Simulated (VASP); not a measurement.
**How number of MPI ranks and smearing change a VASP run on Cr2O3 (Eskolaite)**

How sensitive are energy, pressure and forces of Cr2O3 (Eskolaite) to the number of MPI ranks and smearing? The series runs use PBEsol. The number of MPI ranks tried: 1 ranks; 2 ranks; 4 ranks; 8 ranks. The smearing tried: ISMEAR = -1, SIGMA = 0.01; ISMEAR = -1, SIGMA = 0.05; ISMEAR = -1, SIGMA = 0.1; ISMEAR = -1, SIGMA = 0.2; ISMEAR = -1, SIGMA = 0.5; ISMEAR = 1, SIGMA = 0.01; ISMEAR = 1, SIGMA = 0.05; ISMEAR = 1, SIGMA = 0.1; ISMEAR = 1, SIGMA = 0.2; ISMEAR = 1, SIGMA = 0.5; ISMEAR = -5. The start is a cell from a database of measured crystal structures.

Main program and level: VASP 6.6.1; PBEsol, spin-polarised from a ferromagnetic start; plane waves and PAW (Cr_pv, O).

### Step 1. The structure

The structure is trigonal, space group R-3c (No. 167). The conventional cell has a = 4.957 Å, b = 4.957 Å, c = 13.592 Å, α = 90.00°, β = 90.00°, γ = 120.00°. Nearest to Cr lie 6 O at 1.96 to 2.01 Å. O has 4 Cr at 1.96 to 2.01 Å nearest. Farther neighbours and most contacts between anions are not listed.

### Step 2. Number of MPI ranks: 1 ranks

The same run on more MPI ranks shows how well it scales. PBEsol restores the gradient expansion of exchange and is tuned for the cells of solids.

Input file INCAR:

```
SYSTEM = Cr2O3
PREC = Accurate
ENCUT = 520
EDIFF = 1E-06
NELM = 100
ISMEAR = -1
SIGMA = 0.05
LREAL = .FALSE.
ALGO = Normal
GGA = PS
NBANDS = 64
ISPIN = 2
MAGMOM = 3 3 3 3 0 0 0 0 0 0
LASPH = .TRUE.
LMAXMIX = 4
LORBIT = 11
LWAVE = .FALSE.
LCHARG = .FALSE.
ISIF = 2
```

Input file POSCAR:

```
Cr2O3
1.0
    2.4785000000      1.4309626422      4.5307666667
   -2.4785000000      1.4309626422      4.5307666667
    0.0000000000     -2.8619252844      4.5307666667
Cr O
4 6
Direct
    0.3474800000      0.3474800000      0.3474800000
    0.1525200000      0.1525200000      0.1525200000
    0.6525200000      0.6525200000      0.6525200000
    0.8474800000      0.8474800000      0.8474800000
    0.5558000000      0.9442000000      0.2500000000
    0.2500000000      0.5558000000      0.9442000000
    0.9442000000      0.2500000000      0.5558000000
    0.4442000000      0.0558000000      0.7500000000
    0.7500000000      0.4442000000      0.0558000000
    0.0558000000      0.7500000000      0.4442000000
```

Input file KPOINTS:

```
Automatic mesh
0
Gamma
5 5 5
0 0 0
```

The projector-augmented-wave data sets are Cr_pv and O (PBE family, release 64).

On the command line:

```
$ mpirun -np 1 vasp_std
```

The log of the run:

```text
[banner, memory and clock lines left out]
running    1 mpi-ranks, on    1 nodes
 distrk:  each k-point on    1 cores,    1 groups
 distr:  one band on    1 cores,    1 groups

 POSCAR found type information on POSCAR CrO
 POSCAR found :  2 types and      10 ions
|                                                                             |
|               ----> ADVICE to this user running VASP <----                  |
|                                                                             |
|     You enforced a specific xc type in the INCAR file but a different       |
|     [... a line on the potential file left out ...]
|     I HOPE YOU KNOW WHAT YOU ARE DOING!                                     |
|                                                                             |

 LDA part: xc-table for (Slater+PW92), standard interpolation
 POSCAR, INCAR and KPOINTS ok, starting setup
 FFT: planning ... GRIDC
 FFT: planning ... GRID_SOFT
 FFT: planning ... GRID
 WAVECAR not read
 entering main loop
       N       E                     dE             d eps       ncg     rms          rms(c)
DAV:   1     0.113992604483E+04    0.11399E+04   -0.44068E+04  4984   0.152E+03
DAV:   2     0.792273167782E+01   -0.11320E+04   -0.10390E+04  4968   0.481E+02
DAV:   3    -0.105127829678E+03   -0.11305E+03   -0.10909E+03  5320   0.163E+02
DAV:   4    -0.107973384956E+03   -0.28456E+01   -0.28277E+01  5480   0.267E+01
DAV:   5    -0.108040638427E+03   -0.67253E-01   -0.67162E-01  6992   0.344E+00    0.447E+01
DAV:   6    -0.931550516021E+02    0.14886E+02   -0.84174E+01  6128   0.639E+01    0.262E+01
DAV:   7    -0.915932490345E+02    0.15618E+01   -0.18064E+01  5912   0.373E+01    0.187E+01
DAV:   8    -0.916996740142E+02   -0.10642E+00   -0.19760E+00  5352   0.619E+00    0.108E+01
DAV:   9    -0.915992234361E+02    0.10045E+00   -0.53694E-01  6192   0.573E+00    0.353E+00
DAV:  10    -0.915996694760E+02   -0.44604E-03   -0.34222E-01  5696   0.520E+00    0.196E+00
DAV:  11    -0.916027429511E+02   -0.30735E-02   -0.40000E-02  5512   0.164E+00    0.406E-01
DAV:  12    -0.916034391252E+02   -0.69617E-03   -0.28320E-03  5560   0.402E-01    0.154E-01
DAV:  13    -0.916035084287E+02   -0.69304E-04   -0.36188E-04  5368   0.110E-01    0.509E-02
DAV:  14    -0.916035036191E+02    0.48097E-05   -0.38472E-05  5408   0.353E-02    0.269E-02
DAV:  15    -0.916035072915E+02   -0.36724E-05   -0.34447E-06  4688   0.100E-02    0.644E-03
DAV:  16    -0.916035077581E+02   -0.46661E-06   -0.34605E-07  3304   0.381E-03
   1 F= -.91603508E+02 E0= -.91603218E+02  d E =-.578880E-03  mag=    11.9984
```

It took 1.9 min on 1 MPI rank of Intel Xeon 6975P-C (Granite Rapids), shared host; peak memory 0.37 GiB.

Lines that name or quote the potential files are left out of all logs, and their timing lines are given in words.

OUTCAR, selected parts (step 2):

```text
ion  position               nearest neighbor table
   1  0.347  0.347  0.347-  10 1.96   8 1.96   9 1.96   5 2.01   7 2.01   6 2.01   2 2.65   3 2.89
                             3 2.89   3 2.89
   2  0.153  0.153  0.153-   9 1.96   8 1.96  10 1.96   5 2.01   7 2.01   6 2.01   1 2.65   4 2.89
                             4 2.89   4 2.89
   3  0.653  0.653  0.653-   7 1.96   5 1.96   6 1.96   8 2.01   9 2.01  10 2.01   4 2.65   1 2.89
                             1 2.89   1 2.89
   4  0.847  0.847  0.847-   6 1.96   5 1.96   7 1.96   8 2.01   9 2.01  10 2.01   3 2.65   2 2.89
                             2 2.89   2 2.89
   5  0.556  0.944  0.250-   3 1.96   4 1.96   1 2.01   2 2.01
   6  0.250  0.556  0.944-   4 1.96   3 1.96   1 2.01   2 2.01
   7  0.944  0.250  0.556-   3 1.96   4 1.96   1 2.01   2 2.01
   8  0.444  0.056  0.750-   1 1.96   2 1.96   3 2.01   4 2.01
   9  0.750  0.444  0.056-   2 1.96   1 1.96   3 2.01   4 2.01
  10  0.056  0.750  0.444-   1 1.96   2 1.96   3 2.01   4 2.01

  LATTYP: Found a trigonal (rhomboedric) cell.
 ALAT       =     5.3589609927
 COS(alpha) =     0.5721942176

 Subroutine GETGRP returns: Found 12 space group operations
 (whereof  6 operations were pure point group operations)

The static configuration has the point symmetry S_6 .
 The point group associated with its full space group is D_3d.

 Found     19 irreducible k-points:

   k-points           NKPTS =     19   k-points in BZ     NKDIM =     19   number of bands    NBANDS=     64

   dimension x,y,z NGX =    40 NGY =   40 NGZ =   40
   dimension x,y,z NGXF=    80 NGYF=   80 NGZF=   80

   ENCUT  =  520.0 eV  38.22 Ry    6.18 a.u.   9.96  9.96  9.96*2*pi/ulx,y,z

   NELECT =      84.0000    total number of electrons

 k-points in reciprocal lattice and weights: Automatic mesh
   0.00000000  0.00000000  0.00000000       0.008
   0.20000000  0.00000000  0.00000000       0.048
   0.40000000 -0.00000000  0.00000000       0.048
   0.20000000  0.20000000  0.00000000       0.048
   0.40000000  0.20000000  0.00000000       0.096
  -0.40000000  0.20000000  0.00000000       0.096
  -0.20000000  0.20000000  0.00000000       0.048
   0.40000000  0.40000000  0.00000000       0.048
  -0.40000000  0.40000000  0.00000000       0.048
[...]
0.40000000  0.40000000  0.40000000       0.016
  -0.40000000  0.40000000  0.40000000       0.048

 average (electrostatic) potential at core
       1 -69.3544       2 -69.3544       3 -69.3544       4 -69.3544       5 -68.8417
       6 -68.8417       7 -68.8417       8 -68.8417       9 -68.8417      10 -68.8417

 E-fermi :   7.6223

 spin component 1
 k-point     1 :       0.0000    0.0000    0.0000
  band No.  band energies     occupation
    ...
     44       6.2188      1.00000
     45       6.9897      1.00000
     46       7.0756      0.99998
     47       7.0756      0.99998
     48       7.4340      0.97738
     49       8.5074      0.00000
     50       8.5074      0.00000
     51       8.5877      0.00000
     52       8.5877      0.00000
     53      10.1561      0.00000
    ...

 k-point     2 :       0.2000    0.0000    0.0000
  band No.  band energies     occupation
    ...
     44       6.3789      1.00000
     45       6.9334      1.00000
     46       6.9397      1.00000
     47       7.0171      0.99999
     48       7.3789      0.99238
     49       8.5632      0.00000
     50       8.5869      0.00000
     51       8.6856      0.00000
     52       8.8605      0.00000
     53       9.9523      0.00000
    ...

 k-point     3 :       0.4000   -0.0000    0.0000
  band No.  band energies     occupation
    ...
     44       6.6182      1.00000
     45       6.6820      1.00000
     46       6.7798      1.00000
     47       6.8765      1.00000
     48       7.1456      0.99993
     49       8.8115      0.00000
     50       8.9309      0.00000
     51       9.0673      0.00000
     52       9.2804      0.00000
     53       9.4306      0.00000
    ...

 k-point     4 :       0.2000    0.2000    0.0000
  band No.  band energies     occupation
    ...
     44       6.5133      1.00000
     45       6.8364      1.00000
     46       6.8845      1.00000
     47       7.0488      0.99999
     48       7.3404      0.99646
     49       8.4078      0.00000
     50       8.6545      0.00000
     51       8.7315      0.00000
     52       8.9774      0.00000
     53       9.7036      0.00000
    ...

 k-point     5 :       0.4000    0.2000    0.0000
  band No.  band energies     occupation
    ...
     44       6.6216      1.00000
     45       6.7183      1.00000
     46       6.7855      1.00000
     47       7.0246      0.99999
     48       7.1943      0.99981
     49       8.4352      0.00000
     50       8.7785      0.00000
     51       8.9922      0.00000
     52       9.2407      0.00000
     53       9.3252      0.00000
    ...

 k-point     6 :      -0.4000    0.2000    0.0000
  band No.  band energies     occupation
    ...
     44       6.7405      1.00000
     45       6.7758      1.00000
     46       6.9054      1.00000
     47       6.9078      1.00000
     48       6.9877      1.00000
     49       8.5947      0.00000
     50       8.7774      0.00000
     51       8.9789      0.00000
     52       9.2141      0.00000
     53       9.5497      0.00000
    ...

  Total       -0.6021395     -0.6021395     -0.2937456     -0.0000000     -0.0000000      0.0000000
  in kB      -10.0061620    -10.0061620     -4.8813707     -0.0000000     -0.0000000      0.0000000
  external PRESSURE =      -8.2978982 kB  Pullay stress =       0.0000000 kB

  energy-cutoff  :      520.00
  volume of cell :       96.41
      direct lattice vectors                 reciprocal lattice vectors
     2.478500000  1.430962642  4.530766667     0.201734920  0.116471711  0.073571066
    -2.478500000  1.430962642  4.530766667    -0.201734920  0.116471711  0.073571066
     0.000000000 -2.861925284  4.530766667     0.000000000 -0.232943421  0.073571066

 POSITION                                       TOTAL-FORCE (eV/Angst)
 -----------------------------------------------------------------------------------
      0.00000      0.00000      4.72305         0.000000     -0.000000      0.586254
      0.00000      0.00000      2.07310         0.000000     -0.000000     -0.586254
      0.00000      0.00000      8.86925         0.000000     -0.000000     -0.586254
      0.00000      0.00000     11.51920         0.000000     -0.000000      0.586254
     -0.96265      1.43096      7.92884        -0.228906     -0.000000     -0.000000
     -0.75793     -1.54916      7.92884         0.114453     -0.198239      0.000000
      1.72057      0.11820      7.92884         0.114453      0.198239      0.000000
      0.96265     -1.43096      5.66346         0.228906     -0.000000      0.000000
      0.75793      1.54916      5.66346        -0.114453      0.198239      0.000000
     -1.72057     -0.11820      5.66346        -0.114453     -0.198239      0.000000
 -----------------------------------------------------------------------------------
    total drift:                               -0.000000     -0.000000      0.000000

  FREE ENERGIE OF THE ION-ELECTRON SYSTEM (eV)
  ---------------------------------------------------
  free  energy   TOTEN  =       -91.6035077581 eV

  energy  without entropy=      -91.6029288779  energy(sigma->0) =      -91.60321832

 total charge
# of ion       s       p       d       tot
------------------------------------------
    1        0.295   6.359   4.107  10.761
    2        0.295   6.359   4.107  10.761
    3        0.295   6.359   4.107  10.761
    4        0.295   6.359   4.107  10.761
    5        1.552   3.482   0.000   5.034
    6        1.552   3.482   0.000   5.034
    7        1.552   3.482   0.000   5.034
    8        1.552   3.482   0.000   5.034
    9        1.552   3.482   0.000   5.034
   10        1.552   3.482   0.000   5.034
--------------------------------------------------
tot         10.492  46.326  16.430  73.248

 magnetization (x)
# of ion       s       p       d       tot
------------------------------------------
    1        0.023   0.032   2.809   2.864
    2        0.023   0.032   2.809   2.864
    3        0.023   0.032   2.809   2.864
    4        0.023   0.032   2.809   2.864
    5       -0.002  -0.007   0.000  -0.009
    6       -0.002  -0.007   0.000  -0.009
    7       -0.002  -0.007   0.000  -0.009
    8       -0.002  -0.007   0.000  -0.009
    9       -0.002  -0.007   0.000  -0.009
   10       -0.002  -0.007   0.000  -0.009
--------------------------------------------------
tot          0.080   0.090  11.236  11.406

[... 6 further parts left out ...]
```

The magnetic state follows from one typed start and may not be the lowest. Experiment finds antiferromagnetic order in this phase (a transition is listed at 307 K, arxiv:2307.11956), so this ferromagnetic run describes another state. The gap is read on the k-mesh alone, so it is an upper bound where the band edges lie off the mesh, and a coarse mesh can show a gap where there is none. The PAW data sets were made with PBE, which is usual practice but a small mismatch for other functionals.

This step gave:

* SCF cycles: 16
* electrons: 84
* bands: 64
* irreducible k-points: 19
* symmetry operations: 12
* free energy (TOTEN): -91.6035 eV
* energy at zero smearing: -91.6032 eV
* Fermi energy: 7.622 eV
* pressure: -0.8298 GPa
* moment of the cell, from the last line of the log: 12.00 μB
* metallic, judged on the points sampled: no
* valence top at k: 0, 0, 0
* conduction bottom at k: -0.4, 0.2, 0
* least direct gap at k: 0, 0, 0
* gap on the k-mesh: 0.4586 eV
* least direct gap on the k-mesh: 0.6394 eV

Spin moment in the PAW sphere by atom:

| atom | spin moment in the PAW sphere (μB) |
| --- | --- |
| Cr1 | 2.86 |
| Cr2 | 2.86 |
| Cr3 | 2.86 |
| Cr4 | 2.86 |
| O5 | -0.01 |
| O6 | -0.01 |
| O7 | -0.01 |
| O8 | -0.01 |
| O9 | -0.01 |
| O10 | -0.01 |

The series starts at -9.1603 eV an atom and -0.83 GPa, after 16 cycles in 1.9 min.

### Step 3. Number of MPI ranks: 2 ranks

Edit INCAR of step 2 so:

```diff
@@ -18,2 +18,3 @@
 LCHARG = .FALSE.
+KPAR = 2
 ISIF = 2
```

POSCAR is that of step 2.

KPOINTS is that of step 2.

On the command line:

```
$ mpirun -np 2 vasp_std
```

The log of the run:

```text
[banner, memory and clock lines left out]
running    2 mpi-ranks, on    1 nodes
[...]
[... a notice as in an earlier step ...]

 LDA part: xc-table for (Slater+PW92), standard interpolation
 POSCAR, INCAR and KPOINTS ok, starting setup
[...]
entering main loop
       N       E                     dE             d eps       ncg     rms          rms(c)
[... 5 cycles as in an earlier step ...]
DAV:   6    -0.931550516020E+02    0.14886E+02   -0.84174E+01  6128   0.639E+01    0.262E+01
DAV:   7    -0.915932490346E+02    0.15618E+01   -0.18064E+01  5912   0.373E+01    0.187E+01
DAV:   8    -0.916996740140E+02   -0.10642E+00   -0.19760E+00  5352   0.619E+00    0.108E+01
[... 5 cycles as in an earlier step ...]
DAV:  14    -0.916035036191E+02    0.48096E-05   -0.38472E-05  5408   0.353E-02    0.269E-02
DAV:  15    -0.916035072914E+02   -0.36723E-05   -0.34447E-06  4688   0.100E-02    0.644E-03
DAV:  16    -0.916035077580E+02   -0.46654E-06   -0.34606E-07  3304   0.381E-03
   1 F= -.91603508E+02 E0= -.91603218E+02  d E =-.578880E-03  mag=    11.9984
```

Elapsed: 62 s, on 2 MPI ranks; peak memory 0.74 GiB.

OUTCAR, selected parts (step 3):

```text
  Total       -0.6021395     -0.6021395     -0.2937456      0.0000000      0.0000000      0.0000000
  in kB      -10.0061622    -10.0061622     -4.8813713      0.0000000      0.0000000      0.0000000
  external PRESSURE =      -8.2978986 kB  Pullay stress =       0.0000000 kB

 POSITION                                       TOTAL-FORCE (eV/Angst)
 -----------------------------------------------------------------------------------
      0.00000      0.00000      4.72305        -0.000000      0.000000      0.586254
      0.00000      0.00000      2.07310        -0.000000      0.000000     -0.586254
      0.00000      0.00000      8.86925        -0.000000      0.000000     -0.586254
      0.00000      0.00000     11.51920        -0.000000      0.000000      0.586254
     -0.96265      1.43096      7.92884        -0.228906      0.000000      0.000000
     -0.75793     -1.54916      7.92884         0.114453     -0.198239      0.000000
      1.72057      0.11820      7.92884         0.114453      0.198239      0.000000
      0.96265     -1.43096      5.66346         0.228906      0.000000      0.000000
      0.75793      1.54916      5.66346        -0.114453      0.198239      0.000000
     -1.72057     -0.11820      5.66346        -0.114453     -0.198239      0.000000
 -----------------------------------------------------------------------------------
    total drift:                               -0.000000     -0.000000      0.000000

  FREE ENERGIE OF THE ION-ELECTRON SYSTEM (eV)
  ---------------------------------------------------
  free  energy   TOTEN  =       -91.6035077580 eV

  energy  without entropy=      -91.6029288778  energy(sigma->0) =      -91.60321832

[... 3 parts as in an earlier step ...]

[... 1 further part left out ...]
[key lines of the parts left out:]
E-fermi :   7.6223
```

Against the first of the series the energy stays within 0.01 meV an atom and the pressure within 0.01 GPa, after 16 cycles in 62 s.

### Step 4. Number of MPI ranks: 4 ranks

Edit INCAR of step 3 so:

```diff
@@ -18,3 +18,3 @@
 LCHARG = .FALSE.
-KPAR = 2
+KPAR = 4
 ISIF = 2
```

POSCAR is that of step 3.

KPOINTS is that of step 3.

On the command line:

```
$ mpirun -np 4 vasp_std
```

The log of the run:

```text
[banner, memory and clock lines left out]
running    4 mpi-ranks, on    1 nodes
[...]
[... a notice as in an earlier step ...]

 LDA part: xc-table for (Slater+PW92), standard interpolation
 POSCAR, INCAR and KPOINTS ok, starting setup
[...]
entering main loop
       N       E                     dE             d eps       ncg     rms          rms(c)
[... 5 cycles as in an earlier step ...]
DAV:   6    -0.931550516022E+02    0.14886E+02   -0.84174E+01  6128   0.639E+01    0.262E+01
[... 1 cycle as in an earlier step ...]
DAV:   8    -0.916996740141E+02   -0.10642E+00   -0.19760E+00  5352   0.619E+00    0.108E+01
DAV:   9    -0.915992234362E+02    0.10045E+00   -0.53694E-01  6192   0.573E+00    0.353E+00
DAV:  10    -0.915996694759E+02   -0.44604E-03   -0.34222E-01  5696   0.520E+00    0.196E+00
DAV:  11    -0.916027429512E+02   -0.30735E-02   -0.40000E-02  5512   0.164E+00    0.406E-01
DAV:  12    -0.916034391251E+02   -0.69617E-03   -0.28320E-03  5560   0.402E-01    0.154E-01
[... 3 cycles as in an earlier step ...]
DAV:  16    -0.916035077580E+02   -0.46653E-06   -0.34605E-07  3304   0.381E-03
   1 F= -.91603508E+02 E0= -.91603218E+02  d E =-.578880E-03  mag=    11.9984
```

Wall time 35 s (4 MPI ranks); peak memory 1.5 GiB.

From OUTCAR (step 4):

```text
  Total       -0.6021395     -0.6021395     -0.2937456     -0.0000000      0.0000000      0.0000000
  in kB      -10.0061627    -10.0061627     -4.8813709     -0.0000000      0.0000000      0.0000000
  external PRESSURE =      -8.2978988 kB  Pullay stress =       0.0000000 kB

 POSITION                                       TOTAL-FORCE (eV/Angst)
 -----------------------------------------------------------------------------------
      0.00000      0.00000      4.72305         0.000000      0.000000      0.586254
      0.00000      0.00000      2.07310         0.000000      0.000000     -0.586254
      0.00000      0.00000      8.86925         0.000000      0.000000     -0.586254
      0.00000      0.00000     11.51920         0.000000      0.000000      0.586254
     -0.96265      1.43096      7.92884        -0.228906      0.000000     -0.000000
     -0.75793     -1.54916      7.92884         0.114453     -0.198239      0.000000
      1.72057      0.11820      7.92884         0.114453      0.198239      0.000000
      0.96265     -1.43096      5.66346         0.228906      0.000000     -0.000000
      0.75793      1.54916      5.66346        -0.114453      0.198239      0.000000
     -1.72057     -0.11820      5.66346        -0.114453     -0.198239      0.000000
 -----------------------------------------------------------------------------------
    total drift:                               -0.000000     -0.000000      0.000000

[... 5 parts as in an earlier step ...]

[... 1 further part left out ...]
[key lines of the parts left out:]
E-fermi :   7.6223
```

Against the first of the series the energy stays within 0.01 meV an atom and the pressure within 0.01 GPa, after 16 cycles in 35 s.

(Continued in part 2 of 4.)

[Lines on the potential files, build, host, timing and source positions are cut from VASP's logs without a mark.]

[Logs are printed without paths, hosts, clocks, repeated set-up lines and the standing remarks that a program may print on its own settings, such as how far it seeks lower states.]

[Hosts, paths, dates, database ids (printed as entryN), source tags and the programs' standing remarks are cut or masked in the printed files.]

[A measured line is paired with the nearest computed mode of its activity, which favours agreement.]

[In band tables of VASP the shares of atoms and orbitals are scaled to a sum of 1 inside the atoms' spheres.]
